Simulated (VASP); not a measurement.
# Ti3AlC2 (P6_3/mmc) in VASP: single point with r2SCAN

Aim: the single point of Ti3AlC2 with r2SCAN.

Program: VASP 6.6.1. These are calculated values, not measurements. Logs are shortened: lines on timing, memory, paths and dates and some standing lists are left out, and cuts for length are marked.

## 1. The cell of the first run

The structure is hexagonal, space group P6_3/mmc (No. 194). The conventional cell has a = 3.069 Å, b = 3.069 Å, c = 18.635 Å, α = 90.00°, β = 90.00°, γ = 120.00°. Ti (site symmetry -3m) has 6 C at 2.19 Å and 12 Ti at 2.96 to 3.07 Å within 3.1 Å. Ti (site symmetry 3m) has 3 C at 2.07 Å within 2.7 Å. Al (site symmetry -6m2) has 6 Ti at 2.90 Å and 6 Al at 3.07 Å and 6 C at 3.80 Å within 3.9 Å. Within 2.7 Å of C (site symmetry 3m) lie 6 Ti at 2.07 to 2.19 Å.

## 2. Single point, r2SCAN

The input, POSCAR:

```
Ti3AlC2
1.0
    3.0694378200      0.0000000000      0.0000000000
   -1.5347189100      2.6582111300      0.0000000000
    0.0000000000      0.0000000000     18.6348824800
Ti Al C
6 2 4
Direct
    0.0000000000      0.0000000000      0.0000000000
    0.0000000000      0.0000000000      0.5000000000
    0.3333333300      0.6666666700      0.1271354300
    0.6666666700      0.3333333300      0.6271354300
    0.3333333300      0.6666666700      0.3728645700
    0.6666666700      0.3333333300      0.8728645700
    0.0000000000      0.0000000000      0.2500000000
    0.0000000000      0.0000000000      0.7500000000
    0.3333333300      0.6666666700      0.5694169100
    0.6666666700      0.3333333300      0.0694169100
    0.3333333300      0.6666666700      0.9305830900
    0.6666666700      0.3333333300      0.4305830900
```

The input, INCAR.step1:

```
SYSTEM = Ti3AlC2
PREC = Accurate
ENCUT = 660
ISMEAR = -1
SIGMA = 0.1
LREAL = .FALSE.
LASPH = .TRUE.
NELM = 120
NBANDS = 59
GGA = PE
ALGO = Normal
EDIFF = 1E-5
LWAVE = .TRUE.
LCHARG = .FALSE.
GGA_COMPAT = .FALSE.
```

The input, INCAR.step2:

```
SYSTEM = Ti3AlC2
PREC = Accurate
ENCUT = 660
EDIFF = 1E-6
ISMEAR = -1
SIGMA = 0.1
LREAL = .FALSE.
LASPH = .TRUE.
NELM = 120
ALGO = Normal
ISIF = 2
LWAVE = .FALSE.
LCHARG = .TRUE.
METAGGA = R2SCAN
LMIXTAU = .TRUE.
LELF = .TRUE.
LVHAR = .TRUE.
NBANDS = 59
ISTART = 1
GGA_COMPAT = .FALSE.
```

The input, KPOINTS:

```
regular mesh
0
G
  13 13 2
  0 0 0
```

Potentials or basis: VASP PAW PBE potentials, release 64 (Ti_sv, Al, C).

Run with:

```console
$ cat potpaw_PBE.64/Ti_sv/POTCAR potpaw_PBE.64/Al/POTCAR potpaw_PBE.64/C/POTCAR > POTCAR
$ cp INCAR.step1 INCAR
$ mpirun -np 1 vasp_std > vasp.out
$ cp INCAR.step2 INCAR
$ mpirun -np 1 vasp_std > vasp.out
```

OUTCAR:

```text
SYSTEM = Ti3AlC2
   PREC = Accurate
   ENCUT = 660
   EDIFF = 1E-6
   ISMEAR = -1
   LREAL = .FALSE.
   LASPH = .TRUE.
   NELM = 120
   ISIF = 2
   METAGGA = R2SCAN
   ISTART = 1

 ion  position               nearest neighbor table
   1  0.000  0.000  0.000-  10 2.19  11 2.19  10 2.19  11 2.19  10 2.19  11 2.19
   2  0.000  0.000  0.500-   9 2.19  12 2.19  12 2.19   9 2.19  12 2.19   9 2.19
   3  0.333  0.667  0.127-  10 2.07  10 2.07  10 2.07   7 2.90   7 2.90   7 2.90
   4  0.667  0.333  0.627-   9 2.07   9 2.07   9 2.07   8 2.90   8 2.90   8 2.90
   5  0.333  0.667  0.373-  12 2.07  12 2.07  12 2.07   7 2.90   7 2.90   7 2.90
   6  0.667  0.333  0.873-  11 2.07  11 2.07  11 2.07   8 2.90   8 2.90   8 2.90
   7  0.000  0.000  0.250-   3 2.90   5 2.90   3 2.90   5 2.90   3 2.90   5 2.90
   8  0.000  0.000  0.750-   4 2.90   6 2.90   4 2.90   6 2.90   4 2.90   6 2.90
   9  0.333  0.667  0.569-   4 2.07   4 2.07   4 2.07   2 2.19   2 2.19   2 2.19
  10  0.667  0.333  0.069-   3 2.07   3 2.07   3 2.07   1 2.19   1 2.19   1 2.19
  11  0.333  0.667  0.931-   6 2.07   6 2.07   6 2.07   1 2.19   1 2.19   1 2.19
  12  0.667  0.333  0.431-   5 2.07   5 2.07   5 2.07   2 2.19   2 2.19   2 2.19

  LATTYP: Found a hexagonal cell.
 ALAT       =     3.0694378200
 C/A-ratio  =     6.0711060373

  Lattice vectors:

 A1 = (   3.0694378200,   0.0000000000,   0.0000000000)
 A2 = (  -1.5347189100,   2.6582111300,   0.0000000000)
 A3 = (   0.0000000000,   0.0000000000,  18.6348824800)

Analysis of symmetry for initial positions (statically):
=====================================================================
 Subroutine PRICEL returns:
 Original cell was already a primitive cell.

 Routine SETGRP: Setting up the symmetry group for a
 hexagonal supercell.

 Subroutine GETGRP returns: Found 24 space group operations
 (whereof 12 operations were pure point group operations)
 out of a pool of 24 trial point group operations.

The static configuration has the point symmetry D_3d.
 The point group associated with its full space group is D_6h.

Analysis of symmetry for dynamics (positions and initial velocities):
=====================================================================
 Subroutine PRICEL returns:
 Original cell was already a primitive cell.

 Routine SETGRP: Setting up the symmetry group for a
 hexagonal supercell.

 Subroutine GETGRP returns: Found 24 space group operations
 (whereof 12 operations were pure point group operations)
 out of a pool of 24 trial point group operations.

The dynamic configuration has the point symmetry D_3d.
 The point group associated with its full space group is D_6h.

 Subroutine INISYM returns: Found 24 space group operations
 (whereof 12 operations are pure point group operations),
 and found     1 'primitive' translations

----------------------------------------------------------------------------------------

                                     Primitive cell

  volume of cell :     152.0460

  direct lattice vectors                    reciprocal lattice vectors
     3.069437820  0.000000000  0.000000000     0.325792558  0.188096421  0.000000000
    -1.534718910  2.658211130  0.000000000     0.000000000  0.376192842  0.000000000
     0.000000000  0.000000000 18.634882480     0.000000000  0.000000000  0.053662802

  length of vectors
     3.069437820  3.069437822 18.634882480     0.376192842  0.376192842  0.053662802

  position of ions in fractional coordinates (direct lattice)
     0.000000000  0.000000000  0.000000000
     0.000000000  0.000000000  0.500000000
     0.333333330  0.666666670  0.127135430
     0.666666670  0.333333330  0.627135430
     0.333333330  0.666666670  0.372864570
     0.666666670  0.333333330  0.872864570
     0.000000000  0.000000000  0.250000000
     0.000000000  0.000000000  0.750000000
     0.333333330  0.666666670  0.569416910
     0.666666670  0.333333330  0.069416910
     0.333333330  0.666666670  0.930583090
     0.666666670  0.333333330  0.430583090

  ion indices of the primitive-cell ions
   primitive index   ion index
                 1           1
                 2           2
                 3           3
                 4           4
                 5           5
                 6           6
                 7           7
                 8           8
                 9           9
                10          10
                11          11
                12          12

----------------------------------------------------------------------------------------

 KPOINTS: regular mesh

Automatic generation of k-mesh.
 Grid dimensions read from file:
 generate k-points for:   13   13    2

 Generating k-lattice:

  Cartesian coordinates                     Fractional coordinates (reciprocal lattice)
     0.025060966  0.014468955  0.000000000     0.076923077  0.000000000  0.000000000
     0.000000000  0.028937911  0.000000000     0.000000000  0.076923077  0.000000000
     0.000000000  0.000000000  0.026831401     0.000000000  0.000000000  0.500000000

  Length of vectors
     0.028937911  0.028937911  0.026831401

  Shift w.r.t. Gamma in fractional coordinates (k-lattice)
     0.000000000  0.000000000  0.000000000

 Subroutine IBZKPT returns following result:
 ===========================================

 Found     42 irreducible k-points:

 Following reciprocal coordinates:
            Coordinates               Weight
  0.000000  0.000000  0.000000      1.000000
  0.076923 -0.000000  0.000000      6.000000
  0.153846 -0.000000  0.000000      6.000000
  0.230769  0.000000  0.000000      6.000000
  0.307692 -0.000000  0.000000      6.000000
  0.384615 -0.000000  0.000000      6.000000
[... 16 lines left out ...]
  0.076923 -0.000000  0.500000      6.000000
  0.153846 -0.000000  0.500000      6.000000
 [... further k-points ...]
   k-points           NKPTS =     42   k-points in BZ     NKDIM =     42   number of bands    NBANDS=     59
   number of dos      NEDOS =    301   number of ions     NIONS =     12
   total plane-waves  NPLWV = 125440
   dimension x,y,z NGX =    28 NGY =   28 NGZ =  160
   dimension x,y,z NGXF=    56 NGYF=   56 NGZF=  320
   ions per type =               6   2   4
   NGX,Y,Z   is equivalent  to a cutoff of  15.17, 15.17, 14.27 a.u.
   NGXF,Y,Z  is equivalent  to a cutoff of  30.33, 30.33, 28.55 a.u.
 SYSTEM =  Ti3AlC2
   PREC   = accura    normal or accurate (medium, high low for compatibility)
   ISTART =      1    job   : 0-new  1-cont  2-samecut
   ICHARG =      0    charge: 1-file 2-atom 10-const
   ISPIN  =      1    spin polarized calculation?
   LNONCOLLINEAR =      F non collinear calculations
   LSORBIT =      F    spin-orbit coupling
   LASPH  =      T    aspherical Exc in radial PAW
   ENCUT  =  660.0 eV  48.51 Ry    6.96 a.u.   6.43  6.43 39.04*2*pi/ulx,y,z
   NELM   =    120;   NELMIN=  2; NELMDL=  0     # of ELM steps
   EDIFF  = 0.1E-05   stopping-criterion for ELM
   LREAL  =      F    real-space projection
   EDIFFG = 0.1E-04   stopping-criterion for IOM
   NSW    =      0    number of steps for IOM
   IBRION =     -1    ionic relax: 0-MD 1-quasi-New 2-CG
   NFREE  =      0    steps in history (QN), initial steepest desc. (CG)
   ISIF   =      2    stress and relaxation
   ISYM   =      2    0-nonsym 1-usesym 2-fastsym
   POTIM  = 0.5000    time-step for ionic-motion
   TEBEG  =    0.0;   TEEND  =   0.0 temperature during run
   PSTRESS=    0.0 pullay stress
   NELECT =      94.0000    total number of electrons
   NUPDOWN=      -1.0000    fix difference up-down
   EMIN   =  10.00;   EMAX   =-10.00  energy-range for DOS
   EFERMI =   0.00;   METHOD = LEGACY
   ISMEAR =    -1;   SIGMA  =   0.10  broadening in eV -4-tet -1-fermi 0-gaus
   EFERMI_NEDOS =   21; number of points for ismear=-14 and -15
   IALGO  =     38    algorithm
   IMIX   =      4    mixing-type and parameters
     AMIX     =   0.40;   BMIX     =  1.00
     AMIX_MAG =   1.60;   BMIX_MAG =  1.00
  volume/ion in A,a.u.               =      12.67        85.50
  Fermi-wavevector in a.u.,A,eV,Ry     =   1.394630  2.635469 26.463249  1.944994
  Thomas-Fermi vector in A             =   2.518161
   LORBIT       =      0    0 simple, 1 ext, 2 COOP (PROOUT), +10 PAW based schemes
   METAGGA = R2SCAN    functional components
   LHFCALC =     F    Hartree Fock is set to
   AEXX    =    0.0000 exact exchange contribution
   IVDW    =     0    specifies the selected vdW correction
   LEPSILON=     F    determine dielectric tensor
   LRPA    =     F    only Hartree local field effects (RPA)
 non-spin polarized calculation
  energy-cutoff  :      660.00
  volume of cell :      152.05
 maximum number of plane-waves:      5909
 NGX is ok and might be reduce to    28
   NGX = 13   NGY = 13   NGZ = 79

 number of electron      94.0000003 magnetization

 Free energy of the ion-electron system (eV)
  ---------------------------------------------------
  ext. energy  EPLUGINS =         0.00000000
  ---------------------------------------------------
  free energy    TOTEN  =      -141.66212879 eV

  energy without entropy =     -141.54970465  energy(sigma->0) =     -141.60591672

 E-fermi :   8.5100     XC(G=0): -12.5789

 val. band max:        8.5037832282   @ k =   0.1538   0.0769   0.0000
 cond. band min:       8.5422938945   @ k =   0.2308   0.0769   0.0000
 fundamental gap:      0.0385106663
 Fermi energy:         8.5100321089

 k-point     1 :       0.0000    0.0000    0.0000
  band No.  band energies     occupation
      1     -50.5510      2.00000
      2     -50.5510      2.00000
      3     -50.4556      2.00000
      4     -50.4555      2.00000
      5     -50.4384      2.00000
      6     -50.4384      2.00000
[... 1477 lines left out ...]
     58      10.6636      0.00000
     59      11.4903      0.00000

 [... further k-points ...]

------------------------ aborting loop because EDIFF is reached ----------------------------------------

  FORCE on cell =-STRESS in cart. coord.  units (eV):
  Direction    XX          YY          ZZ          XY          YZ          ZX
  --------------------------------------------------------------------------------------
  -------------------------------------------------------------------------------------
  Total        0.5275015      0.5275015      0.4994841     -0.0000000      0.0000000     -0.0000000
  in kB        5.5585215      5.5585215      5.2632898     -0.0000000      0.0000000     -0.0000000
  external PRESSURE =       5.4601109 kB  Pullay stress =       0.0000000 kB

 VOLUME and BASIS-vectors are now :
 -----------------------------------------------------------------------------
  energy-cutoff  :      660.00
  volume of cell :      152.05
      direct lattice vectors                 reciprocal lattice vectors
     3.069437820  0.000000000  0.000000000     0.325792558  0.188096421  0.000000000
    -1.534718910  2.658211130  0.000000000     0.000000000  0.376192842  0.000000000
     0.000000000  0.000000000 18.634882480     0.000000000  0.000000000  0.053662802

 POSITION                                       TOTAL-FORCE (eV/Angst)
 -----------------------------------------------------------------------------------
      0.00000      0.00000      0.00000        -0.000000      0.000000      0.000000
      0.00000      0.00000      9.31744        -0.000000      0.000000      0.000000
     -0.00000      1.77214      2.36915         0.000000     -0.000000      0.085326
      1.53472      0.88607     11.68660        -0.000000     -0.000000      0.085326
     -0.00000      1.77214      6.94829         0.000000     -0.000000     -0.085326
      1.53472      0.88607     16.26573        -0.000000      0.000000     -0.085326
      0.00000      0.00000      4.65872        -0.000000      0.000000      0.000000
      0.00000      0.00000     13.97616        -0.000000      0.000000      0.000000
     -0.00000      1.77214     10.61102        -0.000000      0.000000     -0.027454
      1.53472      0.88607      1.29358         0.000000     -0.000000     -0.027454
     -0.00000      1.77214     17.34131        -0.000000      0.000000      0.027454
      1.53472      0.88607      8.02387         0.000000      0.000000      0.027454
 -----------------------------------------------------------------------------------
    total drift:                               -0.000000      0.000000      0.000000

  FREE ENERGIE OF THE ION-ELECTRON SYSTEM (eV)
  ---------------------------------------------------
  free  energy   TOTEN  =      -141.6621287856 eV

  energy  without entropy=     -141.5497046535  energy(sigma->0) =     -141.60591672
```

Wall time 87 min (1 thread of Intel Xeon 8259CL, shared host); peak memory 0.66 GiB.

What came out:

```
Free energy            : -141.6621 eV
Pressure               : 0.5 GPa
Largest force          : 0.085 eV/Å
Band gap on the k mesh : zero (bands 47 and 48 overlap by 1.92 eV)
```

Forces on the atoms (eV/Å):
```
Ti   0.000  0.000  0.000
Ti   0.000  0.000  0.000
Ti   0.000  0.000  0.085
Ti   0.000  0.000  0.085
Ti   0.000  0.000 -0.085
Ti   0.000  0.000 -0.085
Al   0.000  0.000  0.000
Al   0.000  0.000  0.000
C    0.000  0.000 -0.027
C    0.000  0.000 -0.027
C    0.000  0.000  0.027
C    0.000  0.000  0.027
```

Caveat: the PAW data sets were made with another functional, which shifts forces and pressure a little.
